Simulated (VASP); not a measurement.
# Si30P (a cell with a defect) in VASP: notebook, part 2 of 2

VASP 6.6.1.

## 4. Single point, PBE, collinear spin

File INCAR:

```
PREC = Accurate
ENCUT = 400
EDIFF = 1E-6
ISMEAR = -1
SIGMA = 0.01
LREAL = Auto
LASPH = T
NELM = 200
ALGO = Normal
ISIF = 2
LWAVE = F
LCHARG = F
ISPIN = 2
MAGMOM = 0.01 0.01 0.01 0.01 0 0.02 0.02 0 0.01 0.01 0.01 0 0 0 0 0.01 -0.03 0.02 0 0.02 0.02 0.13 0.11 0 0.01 0.01 0 0.01 0.01 0 0.01
LORBIT = 11
NUPDOWN = 1.0
GGA = PE
NBANDS = 88
GGA_COMPAT = F
```

File KPOINTS:

```
regular mesh
0
Gamma
  1 1 1
```

File POSCAR:

```
Si30P
1.0
   -5.4700139511      5.4700139511      5.4700139511
    5.4700139511     -5.4700139511      5.4700139511
    5.4700139511      5.4700139511     -5.4700139511
Si P
30 1
Direct
    0.0035172222      0.0076184413      0.2540515083
    0.0028664974      0.2531423845      0.0066860005
    0.0011656975      0.4994883374      0.7498910529
    0.0008105718      0.7494849512      0.4996978215
    0.2504368802      0.0001150017      0.0006414494
    0.2511432364      0.2512068024      0.7534941652
    0.2508139653      0.7526845536      0.2514100318
    0.4948362082     -0.0077795356      0.7439493013
    0.5052394409      0.2598866464      0.5014391058
    0.5048179411      0.5009232045      0.2604754286
    0.4956992912      0.7442290407     -0.0057657071
    0.7501290702      0.0005755393      0.5009456570
    0.7490380103      0.2509673172      0.2512047791
    0.7500297432      0.5003989119      0.0009866543
    0.7490912472      0.7422203636      0.7427537453
    0.0010153947      0.0010117986      0.5018696153
    0.0024737651      0.2605625317      0.2598276780
    0.0007713128      0.5013391969      0.0008908893
    0.0022974116      0.7495801189      0.7499677107
    0.2531211260      0.0065065802      0.2529725175
    0.2530064825      0.2523588199      0.0068697891
    0.2439739730      0.4933159601      0.7425096654
    0.2424665334      0.7396773303      0.4924591604
    0.4987515322     -0.0027450318     -0.0021973928
    0.4993570937      0.2503061866      0.7480519364
    0.4995334053      0.7478485799      0.2513807742
    0.7483539750     -0.0039834946      0.7497520792
    0.7502538788      0.2508668968      0.5013025413
    0.7497330175      0.5008976673      0.2512312548
    0.7487753434      0.7498161368     -0.0030588344
    0.4972486985      0.5019402868      0.5026594674
```

Potentials or basis: VASP PAW PBE potentials, release 64 (Si, P).

The run is started by

```console
$ cat potpaw_PBE.64/Si/POTCAR potpaw_PBE.64/P/POTCAR > POTCAR
$ mpirun -np 1 vasp_gam > vasp.out
```

OUTCAR:

```text
PREC = Accurate
   ENCUT = 400
   EDIFF = 1E-6
   ISMEAR = -1
   LREAL = Auto
   LASPH = T
   NELM = 200
   ISIF = 2
   ISPIN = 2
   LORBIT = 11
   NUPDOWN = 1.0
   GGA = PE

 ion  position               nearest neighbor table
   1  0.004  0.008  0.254-  20 2.37  16 2.38  17 2.38  30 2.43
   2  0.003  0.253  0.007-  21 2.37  18 2.38  17 2.38  27 2.43
   3  0.001  0.499  0.750-  22 2.34  28 2.36  19 2.37  18 2.37
   4  0.001  0.749  0.500-  23 2.34  29 2.36  19 2.37  16 2.38
   5  0.250  0.000  0.001-  20 2.36  21 2.36  19 2.37  24 2.37
   6  0.251  0.251  0.753-  22 2.35  25 2.37  16 2.37  21 2.39
[... 8 lines left out ...]
  15  0.749  0.742  0.743-  31 2.31  19 2.35  27 2.39  30 2.39
  16  0.001  0.001  0.502-  12 2.37   6 2.37   4 2.38   1 2.38
  17  0.002  0.261  0.260-  13 2.35   2 2.38   1 2.38
  18  0.001  0.501  0.001-  14 2.37   3 2.37   7 2.37   2 2.38
  19  0.002  0.750  0.750-  15 2.35   3 2.37   4 2.37   5 2.37
  20  0.253  0.007  0.253-   5 2.36   1 2.37   9 2.38   7 2.39
  21  0.253  0.252  0.007-   5 2.36   2 2.37  10 2.38   6 2.39
  22  0.244  0.493  0.743-   3 2.34   6 2.35  11 2.38
  23  0.242  0.740  0.492-   4 2.34   7 2.35   8 2.39
  24  0.499  0.997  0.998-   5 2.37  11 2.38   8 2.38  13 2.39
[... 415 lines left out ...]

 VOLUME and BASIS-vectors are now :
 -----------------------------------------------------------------------------
  energy-cutoff  :      400.00
  volume of cell :      654.67
      direct lattice vectors                 reciprocal lattice vectors
    -5.470013951  5.470013951  5.470013951     0.000000000  0.091407445  0.091407445
     5.470013951 -5.470013951  5.470013951     0.091407445  0.000000000  0.091407445
     5.470013951  5.470013951 -5.470013951     0.091407445  0.091407445  0.000000000

 POSITION                                       TOTAL-FORCE (eV/Angst)
 -----------------------------------------------------------------------------------
      1.41210      1.36723     -1.32875         0.079294      0.127000      0.034093
      1.40559     -1.33244      1.36380         0.069997      0.047646      0.136401
      6.82775      1.37608     -1.36333        -0.030827      0.028177      0.091381
      6.82861     -1.36191      1.37077        -0.034607      0.108898      0.047322
     -1.36576      1.37277      1.36701        -0.089572      0.005548      0.013920
      4.12197      4.12128     -1.37376        -0.282994      0.172134      0.050656
[... 23 lines left out ...]
      5.45898      5.44759      2.74403         0.032875     -0.130166     -0.106818
      2.77522      2.72389      2.71602         0.128863     -0.222134     -0.203822
 -----------------------------------------------------------------------------------
    total drift:                                0.012855      0.005578      0.000218

  FREE ENERGIE OF THE ION-ELECTRON SYSTEM (eV)
  ---------------------------------------------------
  free  energy   TOTEN  =      -161.7361565240 eV

  energy  without entropy=     -161.7358105310  energy(sigma->0) =     -161.73598353

 total charge

# of ion       s       p       d       tot
------------------------------------------
    1        0.742   0.918   0.000   1.660
    2        0.742   0.921   0.000   1.662
    3        0.739   0.946   0.000   1.685
    4        0.739   0.946   0.000   1.685
    5        0.741   0.940   0.000   1.680
    6        0.738   0.938   0.000   1.677
[... 23 lines left out ...]
   30        0.744   0.919   0.000   1.663
   31        1.051   1.456   0.000   2.507
--------------------------------------------------
tot         23.385  29.127   0.000  52.513

 magnetization (x)

# of ion       s       p       d       tot
------------------------------------------
    1        0.001   0.006   0.000   0.007
    2        0.002   0.007   0.000   0.009
    3        0.002   0.004   0.000   0.006
    4        0.002   0.004   0.000   0.006
    5       -0.001   0.001   0.000  -0.000
    6        0.001   0.018   0.000   0.019
[... 23 lines left out ...]
   30        0.002  -0.001   0.000   0.001
   31        0.000   0.012   0.000   0.012
--------------------------------------------------
tot          0.078   0.270   0.000   0.348
```

Wall time 2.3 min (1 thread of Intel Xeon 8481C, shared host); peak memory 0.73 GiB.

What came out:

* Free energy: -161.7362 eV
* Pressure: -0.6 GPa
* Largest force: 0.369 eV/Å
* Net moment: 1.00 μB per cell
* Site moments: Si +0.01, -0.00, +0.02, +0.00, -0.03, +0.12, +0.10 (each value once); P +0.01 μB
* Valence electrons inside the program's atomic spheres: Si 1.66, 1.69, 1.68, 1.65, 1.67, 1.62, 1.64 (each value once); P 2.51

Forces in eV/Å, atoms in the order of the input:
```
Si   0.079  0.127  0.034
Si   0.070  0.048  0.136
Si  -0.031  0.028  0.091
Si  -0.035  0.109  0.047
Si  -0.090  0.006  0.014
Si  -0.283  0.172  0.051
Si  -0.274  0.064  0.150
Si   0.014  0.203  0.045
Si   0.043  0.109 -0.100
Si   0.049 -0.108  0.080
Si   0.013  0.081  0.220
Si  -0.061  0.016  0.234
Si  -0.115  0.148  0.135
Si  -0.065  0.246  0.028
Si   0.095  0.135  0.114
Si   0.062 -0.169 -0.030
Si   0.134  0.053  0.060
Si   0.070 -0.053 -0.159
Si  -0.055  0.035  0.044
Si   0.116 -0.128 -0.025
Si   0.101 -0.029 -0.131
Si   0.053 -0.364  0.015
Si   0.041  0.025 -0.366
Si  -0.082 -0.097 -0.077
Si   0.041 -0.116 -0.016
Si   0.049 -0.020 -0.106
Si   0.032 -0.113 -0.137
Si  -0.068  0.015 -0.061
Si  -0.064 -0.069  0.018
Si   0.033 -0.130 -0.107
P    0.129 -0.222 -0.204
```

Stress tensor (GPa, compression positive):
```
-0.99 -1.33 -1.44
-1.33 -0.41  0.56
-1.44  0.56 -0.53
```

Caveat: the k points lie up to 0.81 Å⁻¹ apart, too coarse for converged energies, forces and pressures; the total moment is fixed, so each spin has its own Fermi level and the state may be an excited one.

## 5. Single point, PBE

File INCAR:

```
PREC = Accurate
ENCUT = 400
EDIFF = 1E-6
ISMEAR = -1
SIGMA = 0.01
LREAL = Auto
LASPH = True
NELM = 120
ALGO = Normal
ISIF = 2
LWAVE = False
LCHARG = False
GGA = PE
NELECT = 124.0
NBANDS = 84
GGA_COMPAT = False
```

KPOINTS is that of step 4.

File POSCAR:

```
Si30P
1.0
   -5.4700139511      5.4700139511      5.4700139511
    5.4700139511     -5.4700139511      5.4700139511
    5.4700139511      5.4700139511     -5.4700139511
Si P
30 1
Direct
    0.0022462104      0.0016895121      0.2509070062
    0.0028566254      0.2511538885      0.0029891296
   -0.0025259058      0.4992876440      0.7484065006
   -0.0028408092      0.7480183691      0.4997787605
    0.2496370956     -0.0003744035     -0.0004718656
    0.2510350678      0.2502937406      0.7485703317
    0.2514130984      0.7485168803      0.2499120771
    0.5012609712     -0.0016586035      0.7495950758
    0.5055805635      0.2597600815      0.4997508977
    0.5060336360      0.4997040770      0.2598047057
    0.4997286038      0.7480957267     -0.0033216877
    0.7497983347      0.0001134299      0.4998318359
    0.7489485201      0.2507884493      0.2511243822
    0.7499393198      0.4999213168      0.0001132998
    0.7461380133      0.7397596055      0.7398058157
   -0.0000869178      0.0005092892      0.4996939440
   -0.0074793430      0.2464752505      0.2474513882
   -0.0001033464      0.4994147062      0.0007379344
    0.0002969135      0.7495855266      0.7501216896
    0.2537568513      0.0054893797      0.2529650488
    0.2539433837      0.2532269194      0.0055993511
    0.2449219643      0.4986728311      0.7527777255
    0.2461971012      0.7575918605      0.4997039314
    0.4989772842     -0.0014535793     -0.0011328803
    0.5006023875      0.2523004501      0.7465909134
    0.5008325298      0.7462620288      0.2517446217
    0.7488651435     -0.0056863039      0.7478441882
    0.7496234756      0.2496182013      0.4996926257
    0.7498820121      0.4993246618      0.2494301463
    0.7481477094      0.7474375722     -0.0060252769
    0.4939362293      0.5001061725      0.4998379460
```

The run is started by

```console
$ cat potpaw_PBE.64/Si/POTCAR potpaw_PBE.64/P/POTCAR > POTCAR
$ mpirun -np 1 vasp_gam > vasp.out
```

Run time: 98 s. Hardware: 1 thread of Intel Xeon (Emerald Rapids), shared host; peak memory 0.5 GiB.

It converged, with:

```
Free energy   : -167.6654 eV
Largest force : 0.435 eV/Å
```

Forces in eV/Å, atoms in the order of the input:
```
Si  -0.018  0.134  0.013
Si  -0.023  0.013  0.137
Si  -0.084  0.157  0.075
Si  -0.078  0.075  0.184
Si  -0.217  0.030  0.034
Si  -0.131  0.023  0.016
Si  -0.123  0.016  0.023
Si  -0.016  0.124  0.018
Si  -0.056  0.059 -0.111
Si  -0.064 -0.119  0.065
Si  -0.017  0.028  0.136
Si  -0.035  0.030  0.213
Si  -0.155  0.084  0.075
Si  -0.032  0.210  0.035
Si   0.118  0.064  0.060
Si   0.012 -0.012  0.002
Si   0.157 -0.009 -0.002
Si   0.008  0.012 -0.009
Si  -0.042  0.003  0.004
Si   0.145 -0.034 -0.102
Si   0.141 -0.098 -0.040
Si   0.010 -0.166  0.000
Si  -0.007  0.009 -0.190
Si  -0.012 -0.011 -0.005
Si   0.032 -0.143 -0.101
Si   0.035 -0.106 -0.138
Si   0.107 -0.030 -0.135
Si  -0.001  0.003  0.033
Si  -0.002  0.046 -0.001
Si   0.098 -0.141 -0.036
P    0.252 -0.250 -0.251
```

Levels at points of the mesh, in eV from the Fermi level:
```
           k point  band 60  band 61  band 62  band 63  band 64  band 65
(0.00, 0.00, 0.00)    -0.95    -0.94    -0.22     0.22     0.22     0.35
```

Caveat: the k points lie up to 0.81 Å⁻¹ apart, too coarse for converged energies, forces and pressures; the cell carries a net charge on a neutralising background, which shifts energy and pressure; the cell is charged against a uniform background, so pressure and absolute levels hang on convention.

## 6. Single point, PBE

File INCAR:

```
SYSTEM = Si30P
PREC = Accurate
ENCUT = 400
EDIFF = 1E-6
ISMEAR = 0
SIGMA = 0.01
LREAL = Auto
LASPH = .True.
NELM = 120
ALGO = Normal
ISIF = 2
LWAVE = .False.
LCHARG = .False.
GGA = PE
NBANDS = 84
NELECT = 124.0
GGA_COMPAT = .False.
```

File KPOINTS:

```
Automatic mesh
0
Gamma
  1 1 1
  0.25 0.25 0.25
```

Changes to POSCAR since step 5:

```diff
@@ -2,5 +2,5 @@
 1.0
-   -5.4700139511      5.4700139511      5.4700139511
-    5.4700139511     -5.4700139511      5.4700139511
-    5.4700139511      5.4700139511     -5.4700139511
+   -5.4700139500      5.4700139500      5.4700139500
+    5.4700139500     -5.4700139500      5.4700139500
+    5.4700139500      5.4700139500     -5.4700139500
 Si P
```

Potentials or basis: VASP PAW PBE potentials, release 64 (Si, P).

The run is started by

```console
$ cat potpaw_PBE.64/Si/POTCAR potpaw_PBE.64/P/POTCAR > POTCAR
$ mpirun -np 1 vasp_std > vasp.out
```

It took 2 min on 1 thread of Intel Xeon (Emerald Rapids), shared host; peak memory 0.52 GiB.

The run converged. Its results:

```
Free energy   : -168.8594 eV
Largest force : 0.023 eV/Å
```

Forces on the atoms (eV/Å):
```
Si  -0.003  0.007 -0.003
Si  -0.004 -0.008  0.004
Si   0.002 -0.003  0.001
Si   0.005 -0.007  0.009
Si  -0.010 -0.004 -0.003
Si  -0.007  0.010 -0.002
Si  -0.006 -0.011  0.011
Si   0.011  0.005  0.006
Si   0.007 -0.004  0.013
Si   0.005  0.005 -0.001
Si   0.005  0.009  0.004
Si  -0.004 -0.002  0.005
Si   0.002 -0.002  0.000
Si   0.001  0.003 -0.002
Si  -0.006 -0.005 -0.006
Si  -0.002  0.001 -0.001
Si  -0.007 -0.011 -0.003
Si  -0.004  0.005  0.003
Si   0.001 -0.002  0.001
Si   0.007  0.004 -0.006
Si   0.003 -0.003 -0.001
Si   0.012 -0.001  0.000
Si  -0.006  0.008 -0.020
Si  -0.005  0.001  0.006
Si  -0.004 -0.006 -0.004
Si   0.001 -0.005 -0.005
Si   0.007  0.004 -0.002
Si   0.004 -0.002 -0.003
Si   0.002  0.004 -0.004
Si   0.003 -0.003  0.003
P   -0.012  0.012  0.002
```

Levels at points of the mesh, in eV from the Fermi level:
| k point | band 59 | band 60 | band 61 | band 62 | band 63 | band 64 | band 65 | band 66 |
| --- | --- | --- | --- | --- | --- | --- | --- | --- |
| (0.25, 0.25, 0.25) | -0.71 | -0.71 | -0.66 | -0.06 | 0.56 | 0.56 | 1.42 | 1.59 |

Caveat: the k points lie up to 0.81 Å⁻¹ apart, too coarse for converged energies, forces and pressures; the cell carries a net charge on a neutralising background, which shifts energy and pressure; the cell is charged against a uniform background, so pressure and absolute levels hang on convention.
